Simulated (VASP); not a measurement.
# BeTe (F-43m) in VASP: notebook, part 2 of 2

VASP 6.6.1. The steps go on from the part before.

### 4 Single point, PBE

This run uses another cell than the first one, of 22.72 Å³/atom.

INCAR reads:

```
PREC = Accurate ; ENCUT = 520
EDIFF = 1E-6 ; ISMEAR = 0
SIGMA = 0.02 ; LREAL = False
LASPH = True ; NELM = 80
ALGO = Normal ; ISIF = 2
LWAVE = False ; LCHARG = True
GGA = PE ; LELF = True
LVHAR = True ; NBANDS = 11
```

KPOINTS reads:

```
Automatic mesh
0
Gamma
  8 8 8
```

POSCAR reads:

```
BeTe
1.0
    0.0000000000      2.8321707383      2.8321707383
    2.8321707383      0.0000000000      2.8321707383
    2.8321707383      2.8321707383      0.0000000000
Be Te
1 1
Direct
    0.0000000000      0.0000000000      0.0000000000
    0.7500000000      0.7500000000      0.7500000000
```

Potentials or basis: VASP PAW PBE potentials, release 64 (Be, Te).

On the command line:

```bash
> cat potpaw_PBE.64/Be/POTCAR potpaw_PBE.64/Te/POTCAR > POTCAR
> mpirun -np 1 vasp_std > vasp.out
```

OUTCAR:

```text
PREC = Accurate
   ENCUT = 520
   EDIFF = 1E-6
   ISMEAR = 0
   LREAL = False
   LASPH = True
   NELM = 80
   ISIF = 2
   GGA = PE

 ion  position               nearest neighbor table
   1  0.000  0.000  0.000-   2 2.45   2 2.45   2 2.45   2 2.45
   2  0.750  0.750  0.750-   1 2.45   1 2.45   1 2.45   1 2.45

  LATTYP: Found a face centered cubic cell.
 ALAT       =     5.6643414766

  Lattice vectors:

 A1 = (   0.0000000000,   2.8321707383,   2.8321707383)
 A2 = (   2.8321707383,   0.0000000000,   2.8321707383)
 A3 = (   2.8321707383,   2.8321707383,   0.0000000000)

Analysis of symmetry for initial positions (statically):
=====================================================================
 Subroutine PRICEL returns:
 Original cell was already a primitive cell.

 Routine SETGRP: Setting up the symmetry group for a
 face centered cubic supercell.

 Subroutine GETGRP returns: Found 24 space group operations
 (whereof 24 operations were pure point group operations)
 out of a pool of 48 trial point group operations.

The static configuration has the point symmetry T_d .

Analysis of symmetry for dynamics (positions and initial velocities):
=====================================================================
 Subroutine PRICEL returns:
 Original cell was already a primitive cell.

 Routine SETGRP: Setting up the symmetry group for a
 face centered cubic supercell.

 Subroutine GETGRP returns: Found 24 space group operations
 (whereof 24 operations were pure point group operations)
 out of a pool of 48 trial point group operations.

The dynamic configuration has the point symmetry T_d .

 Subroutine INISYM returns: Found 24 space group operations
 (whereof 24 operations are pure point group operations),
 and found     1 'primitive' translations

----------------------------------------------------------------------------------------
[... 118 lines left out ...]
   GGA     = PE    functional components
   LHFCALC =     F    Hartree Fock is set to
   AEXX    =    0.0000 exact exchange contribution
   IVDW    =     0    specifies the selected vdW correction
   LEPSILON=     F    determine dielectric tensor
   LRPA    =     F    only Hartree local field effects (RPA)
 non-spin polarized calculation
 Gauss-broadening in eV      SIGMA  =   0.02
  energy-cutoff  :      520.00
  volume of cell :       45.43
 maximum number of plane-waves:      1243
 NGX is ok and might be reduce to    30
   NGX = 15   NGY = 15   NGZ = 15

 number of electron       8.0000000 magnetization

 Free energy of the ion-electron system (eV)
  ---------------------------------------------------
  ext. energy  EPLUGINS =         0.00000000
  ---------------------------------------------------
  free energy    TOTEN  =        -7.62447295 eV

  energy without entropy =       -7.62447295  energy(sigma->0) =       -7.62447295

 E-fermi :   5.0284     XC(G=0):  -8.9879

 val. band max:        4.9055147565   @ k =   0.0000   0.0000   0.0000
 cond. band min:       6.9207586749   @ k =   0.5000   0.5000   0.0000
 fundamental gap:      2.0152439183
 Fermi energy:         5.0284084057

 k-point     1 :       0.0000    0.0000    0.0000
  band No.  band energies     occupation
      1      -7.2795      2.00000
      2       4.9055      2.00000
      3       4.9055      2.00000
      4       4.9055      2.00000
      5       8.5292      0.00000
      6       8.5292      0.00000
      7       8.5292      0.00000
      8       8.6021      0.00000
      9      13.1964      0.00000
     10      15.1143      0.00000
     11      15.1143      0.00000
[... 309 lines left out ...]
 k-point    24 :      -0.3750    0.2500    0.1250
  band No.  band energies     occupation
      1      -5.7451      2.00000
      2      -0.1150      2.00000
      3       2.0710      2.00000
      4       3.0500      2.00000
      5       9.0879      0.00000
      6       9.2955      0.00000
      7      11.5185      0.00000
      8      12.6007      0.00000
      9      13.3799      0.00000
     10      16.4222      0.00000
     11      16.7604      0.00000

 [... further k-points ...]

------------------------ aborting loop because EDIFF is reached ----------------------------------------

  FORCE on cell =-STRESS in cart. coord.  units (eV):
  Direction    XX          YY          ZZ          XY          YZ          ZX
  --------------------------------------------------------------------------------------
  -------------------------------------------------------------------------------------
  Total        0.0344286      0.0344286      0.0344286     -0.0000000      0.0000000      0.0000000
  in kB        1.2140625      1.2140625      1.2140625     -0.0000000      0.0000000      0.0000000
  external PRESSURE =       1.2140625 kB  Pullay stress =       0.0000000 kB

 VOLUME and BASIS-vectors are now :
 -----------------------------------------------------------------------------
  energy-cutoff  :      520.00
  volume of cell :       45.43
      direct lattice vectors                 reciprocal lattice vectors
     0.000000000  2.832170738  2.832170738    -0.176543029  0.176543029  0.176543029
     2.832170738  0.000000000  2.832170738     0.176543029 -0.176543029  0.176543029
     2.832170738  2.832170738  0.000000000     0.176543029  0.176543029 -0.176543029

 POSITION                                       TOTAL-FORCE (eV/Angst)
 -----------------------------------------------------------------------------------
      0.00000      0.00000      0.00000         0.000000     -0.000000     -0.000000
      4.24826      4.24826      4.24826        -0.000000      0.000000      0.000000
 -----------------------------------------------------------------------------------
    total drift:                               -0.000000     -0.000000     -0.000000

  FREE ENERGIE OF THE ION-ELECTRON SYSTEM (eV)
  ---------------------------------------------------
  free  energy   TOTEN  =        -7.6244729451 eV

  energy  without entropy=       -7.6244729451  energy(sigma->0) =       -7.62447295
```

Run time: 28 s. Hardware: 1 thread of Intel Xeon 8259CL, shared host; peak memory 0.17 GiB.

Results:

| Quantity | Value |
| --- | --- |
| Free energy | -7.6245 eV |
| Pressure | 0.1 GPa |
| Band gap on the k mesh | 2.02 eV (least direct gap 3.62 eV) |

Caveat: spin-orbit coupling is left out, which moves the levels of the heavy elements. A k mesh can miss the band edges.

### 5 Overview

| task | level | cell | cutoff (eV) | gap on the mesh (eV) | pressure (GPa) |
| --- | --- | --- | --- | --- | --- |
| single point | PBEsol | a = 3.963 Å, angles 60.0°, 2 atoms | 520 | 1.82 | 0.3 |
| relaxation of cell and atoms | PBEsol | relaxed from a = 4.004 Å, angles 60.0°, 2 atoms | 600 | 1.83 | 0.0 |
| single point | PBE | a = 4.005 Å, angles 60.0°, 2 atoms | 520 | 2.02 | 0.1 |

Alike in all rows: potentials or basis VASP PAW PBE potentials, release 64 (Be, Te); no spin polarisation; k mesh 8 × 8 × 8; smearing gaussian 0.02 eV.

Caveats: spin-orbit coupling is left out, which moves the levels of the heavy elements; the PAW data sets were made with another functional, which shifts forces and pressure a little (at least some runs).

Absolute energies hang on the potentials; compare differences alone.
